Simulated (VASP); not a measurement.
# BaIF in VASP: reference runs

How does BaIF come out in PBE? The cell is run as given.

Everything below comes from runs of VASP 6.6.1. Logs are shortened: lines on timing, memory, paths and dates and some standing lists are left out, and cuts for length are marked.

## (1) The cell of the first run

The cell holds a slab with vacuum, 12 atoms: a = 4.654 Å, b = 4.654 Å, c = 28.500 Å, α = 90.00°, β = 90.00°, γ = 90.00°.

## (2) Single point, PBE (the (0 0 1) slab of BaIF, cut from the database cell, not relaxed)

INCAR reads:

```
PREC = Accurate ; ENCUT = 520
EDIFF = 1E-7 ; ISMEAR = -1
SIGMA = 0.05 ; LREAL = F
LASPH = T ; NELM = 100
ALGO = Normal ; ISIF = 2
LWAVE = F ; LCHARG = T
LDIPOL = T ; IDIPOL = 3
DIPOL = 0.5 0.5 0.500 ; GGA = PE
LELF = T ; LVHAR = T
LVACPOTAV = T ; NBANDS = 60
```

KPOINTS reads:

```
Automatic mesh
0
Gamma
  6 6 1
```

POSCAR reads:

```
BaIF
1.0
    4.6540000000      0.0000000000      0.0000000000
    0.0000000000      4.6540000000      0.0000000000
    0.0000000000      0.0000000000     28.5003672000
I Ba F
4 4 4
Direct
    0.5000000000      0.0000000000      0.2631545042
    0.0000000000      0.5000000000      0.4574806741
    0.5000000000      0.0000000000      0.5425193259
    0.0000000000      0.5000000000      0.7368454958
    0.0000000000      0.5000000000      0.3127138236
    0.5000000000      0.0000000000      0.4079213548
    0.0000000000      0.5000000000      0.5920786452
    0.5000000000      0.0000000000      0.6872861764
    0.0000000000      0.0000000000      0.3603175892
    0.5000000000      0.5000000000      0.3603175892
    0.0000000000      0.0000000000      0.6396824108
    0.5000000000      0.5000000000      0.6396824108
```

Potentials or basis: VASP PAW PBE potentials, release 64 (I, Ba_sv, F).

Started as:

```sh
cat potpaw_PBE.64/I/POTCAR potpaw_PBE.64/Ba_sv/POTCAR potpaw_PBE.64/F/POTCAR > POTCAR
mpirun -np 1 vasp_std > vasp.out
```

OUTCAR:

```text
PREC = Accurate
   ENCUT = 520
   EDIFF = 1E-7
   ISMEAR = -1
   LREAL = F
   LASPH = T
   NELM = 100
   ISIF = 2
   GGA = PE

 ion  position               nearest neighbor table
   1  0.500  0.000  0.263-   5 3.58   5 3.58   5 3.58   5 3.58   6 4.13
   2  0.000  0.500  0.457-   6 3.58   6 3.58   6 3.58   6 3.58   7 3.84   5 4.13
   3  0.500  0.000  0.543-   7 3.58   7 3.58   7 3.58   7 3.58   6 3.84   8 4.13
   4  0.000  0.500  0.737-   8 3.58   8 3.58   8 3.58   8 3.58   7 4.13
   5  0.000  0.500  0.313-   9 2.69  10 2.69   9 2.69  10 2.69   1 3.58   1 3.58   1 3.58   1 3.58
                             2 4.13   6 4.27   6 4.27   6 4.27   6 4.27
   6  0.500  0.000  0.408-   9 2.69  10 2.69  10 2.69   9 2.69   2 3.58   2 3.58   2 3.58   2 3.58
                             3 3.84   1 4.13   5 4.27   5 4.27   5 4.27   5 4.27
   7  0.000  0.500  0.592-  11 2.69  12 2.69  11 2.69  12 2.69   3 3.58   3 3.58   3 3.58   3 3.58
                             2 3.84   4 4.13   8 4.27   8 4.27   8 4.27   8 4.27
   8  0.500  0.000  0.687-  11 2.69  12 2.69  12 2.69  11 2.69   4 3.58   4 3.58   4 3.58   4 3.58
                             3 4.13   7 4.27   7 4.27   7 4.27   7 4.27
   9  0.000  0.000  0.360-   5 2.69   6 2.69   5 2.69   6 2.69
  10  0.500  0.500  0.360-   5 2.69   6 2.69   6 2.69   5 2.69
  11  0.000  0.000  0.640-   7 2.69   8 2.69   7 2.69   8 2.69
  12  0.500  0.500  0.640-   7 2.69   8 2.69   8 2.69   7 2.69

  LATTYP: Found a simple tetragonal cell.
 ALAT       =     4.6540000000
 C/A-ratio  =     6.1238434035

  Lattice vectors:

 A1 = (   4.6540000000,   0.0000000000,   0.0000000000)
 A2 = (   0.0000000000,   4.6540000000,   0.0000000000)
 A3 = (   0.0000000000,   0.0000000000,  28.5003672000)

Analysis of symmetry for initial positions (statically):
=====================================================================
 Subroutine PRICEL returns:
 Original cell was already a primitive cell.

 Routine SETGRP: Setting up the symmetry group for a
 simple tetragonal supercell.

 Subroutine GETGRP returns: Found 16 space group operations
 (whereof  8 operations were pure point group operations)
 out of a pool of 16 trial point group operations.

The static configuration has the point symmetry D_2d.
 The point group associated with its full space group is D_4h.

Analysis of symmetry for dynamics (positions and initial velocities):
=====================================================================
 Subroutine PRICEL returns:
 Original cell was already a primitive cell.

 Routine SETGRP: Setting up the symmetry group for a
[... 129 lines left out ...]
   IALGO  =     38    algorithm
   IMIX   =      4    mixing-type and parameters
     AMIX     =   0.40;   BMIX     =  1.00
     AMIX_MAG =   1.60;   BMIX_MAG =  1.00
  volume/ion in A,a.u.               =      51.44       347.15
  Fermi-wavevector in a.u.,A,eV,Ry     =   0.880368  1.663654 10.545162  0.775048
  Thomas-Fermi vector in A             =   2.000718
   LORBIT       =      0    0 simple, 1 ext, 2 COOP (PROOUT), +10 PAW based schemes
   GGA     = PE    functional components
   LHFCALC =     F    Hartree Fock is set to
   AEXX    =    0.0000 exact exchange contribution
   IVDW    =     0    specifies the selected vdW correction
   LEPSILON=     F    determine dielectric tensor
   LRPA    =     F    only Hartree local field effects (RPA)
 non-spin polarized calculation
  energy-cutoff  :      520.00
  volume of cell :      617.31
 maximum number of plane-waves:     16745
 NGX is ok and might be reduce to    36
   NGX = 17   NGY = 17   NGZ =105

 dipolmoment           0.000000      0.000000      0.000000 electrons x Angstroem

 number of electron      96.0000028 magnetization

 dipolmoment           0.000000      0.000000     -0.000000 electrons x Angstroem

 Free energy of the ion-electron system (eV)
  ---------------------------------------------------
  ext. energy  EPLUGINS =         0.00000000
  ---------------------------------------------------
  free energy    TOTEN  =       -55.22522518 eV

  energy without entropy =      -55.22522518  energy(sigma->0) =      -55.22522518

 E-fermi :  -0.6882     XC(G=0):  -5.3247

 val. band max:       -1.8000142507   @ k =   0.0000   0.0000   0.0000
 cond. band min:       2.2986955571   @ k =   0.0000   0.0000   0.0000
 fundamental gap:      4.0987098078
 Fermi energy:        -0.6881827978

 k-point     1 :       0.0000    0.0000    0.0000
  band No.  band energies     occupation
      1     -27.8852      2.00000
      2     -27.8850      2.00000
      3     -27.7057      2.00000
      4     -27.7052      2.00000
      5     -23.4944      2.00000
      6     -23.4943      2.00000
[... 619 lines left out ...]
     59       5.3205      0.00000
     60       5.3221      0.00000

------------------------ aborting loop because EDIFF is reached ----------------------------------------

  FORCE on cell =-STRESS in cart. coord.  units (eV):
  Direction    XX          YY          ZZ          XY          YZ          ZX
  --------------------------------------------------------------------------------------
  -------------------------------------------------------------------------------------
  Total        2.5701306      2.5701306      3.5922029      0.0000000     -0.0000000      0.0000000
  in kB        6.6705640      6.6705640      9.3232692      0.0000000     -0.0000000      0.0000000
  external PRESSURE =       7.5547991 kB  Pullay stress =       0.0000000 kB

 VOLUME and BASIS-vectors are now :
 -----------------------------------------------------------------------------
  energy-cutoff  :      520.00
  volume of cell :      617.31
      direct lattice vectors                 reciprocal lattice vectors
     4.654000000  0.000000000  0.000000000     0.214868930  0.000000000  0.000000000
     0.000000000  4.654000000  0.000000000     0.000000000  0.214868930  0.000000000
     0.000000000  0.000000000 28.500367200     0.000000000  0.000000000  0.035087267

 POSITION                                       TOTAL-FORCE (eV/Angst)
 -----------------------------------------------------------------------------------
      2.32700      0.00000      7.50000         0.000000      0.000000     -0.343261
      0.00000      2.32700     13.03837        -0.000000      0.000000      0.086181
      2.32700      0.00000     15.46200        -0.000000      0.000000     -0.086181
      0.00000      2.32700     21.00037        -0.000000      0.000000      0.343261
      0.00000      2.32700      8.91246         0.000000     -0.000000      0.008840
      2.32700      0.00000     11.62591        -0.000000      0.000000      0.088301
      0.00000      2.32700     16.87446         0.000000      0.000000     -0.088301
      2.32700      0.00000     19.58791        -0.000000      0.000000     -0.008840
      0.00000      0.00000     10.26918        -0.000000      0.000000      0.005720
      2.32700      2.32700     10.26918        -0.000000      0.000000      0.005720
      0.00000      0.00000     18.23118        -0.000000      0.000000     -0.005720
      2.32700      2.32700     18.23118        -0.000000      0.000000     -0.005720
 -----------------------------------------------------------------------------------
    total drift:                                0.000000      0.000000     -0.000000

  FREE ENERGIE OF THE ION-ELECTRON SYSTEM (eV)
  ---------------------------------------------------
  free  energy   TOTEN  =       -55.2252251819 eV

  energy  without entropy=      -55.2252251819  energy(sigma->0) =      -55.22522518

 vacuum level on the upper side and lower side of the slab         4.638         4.638
```

Wall time 6.8 min (1 thread of Intel Xeon 6975P-C (Granite Rapids), shared host); peak memory 0.75 GiB.

Results:

```yaml
Free_energy: -55.2252 eV
Largest_force: 0.343 eV/Å
Band_gap_on_the_k_mesh: 4.10 eV, direct
Ionisation_potential_of_the_upper_face: 6.44 eV
```

Forces on the atoms (eV/Å):
```
I    0.000  0.000 -0.343
I    0.000  0.000  0.086
I    0.000  0.000 -0.086
I    0.000  0.000  0.343
Ba   0.000  0.000  0.009
Ba   0.000  0.000  0.088
Ba   0.000  0.000 -0.088
Ba   0.000  0.000 -0.009
F    0.000  0.000  0.006
F    0.000  0.000  0.006
F    0.000  0.000 -0.006
F    0.000  0.000 -0.006
```

Caveat: spin-orbit coupling is left out, which moves the levels of the heavy elements.
